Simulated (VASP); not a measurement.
NaH, 2 atoms in the cell. The structure is tetragonal, space group P4mm (No. 99). The conventional cell has a = 2.955 Å, b = 2.955 Å, c = 2.955 Å, α = 90.00°, β = 90.00°, γ = 90.00°. Na (site symmetry 4mm) has 8 H at 2.54 to 2.58 Å as nearest neighbours. H (site symmetry 4mm) has 8 Na at 2.54 to 2.58 Å as nearest neighbours. The cell comes from a database or a generator and needn't be the stable form of this composition.

```yaml
Program: VASP 6.6.1
Task: md scan
Functional: PBEsol
Potentials_or_basis: VASP PAW PBE potentials, release 64 (Na_pv, H)
Cutoff: 390 eV
k_mesh: 8 × 8 × 8
Occupations: gaussian, width 0.03 eV
Spin: no spin polarisation
Mode_name: optical mode at Gamma along x
Step_ang: 0.01
Start_ang: -0.04
Mode_mass_amu: 0.96566
Ladder: scan
Ladder_role: point
Ladder_axis: EDIFF
Ladder_value: 0.0001
Further_INCAR_settings: ALGO = Normal; EDIFF = 0.0001; ISYM = 0; IBRION = 0; POTIM = 1; NSW = 9
```

Potentials or basis: VASP PAW PBE potentials, release 64 (Na_pv, H).

Launch:

```console
$ cat potpaw_PBE.64/Na_pv/POTCAR potpaw_PBE.64/H/POTCAR > POTCAR
$ mpirun -np 2 vasp_std > vasp.out
```

Hardware: 2 MPI ranks on AMD EPYC 7R43 64-Core Processor (Zen 3), with other jobs on the host.

Question: How long does it take, and how much memory?

Answer: Wall time 28 s on 2 MPI ranks on AMD EPYC 7R43 64-Core Processor (Zen 3), with other jobs on the host, peak memory 0.15 GiB a rank. Counts: scf iterations 42, k points 260, ion steps 9.
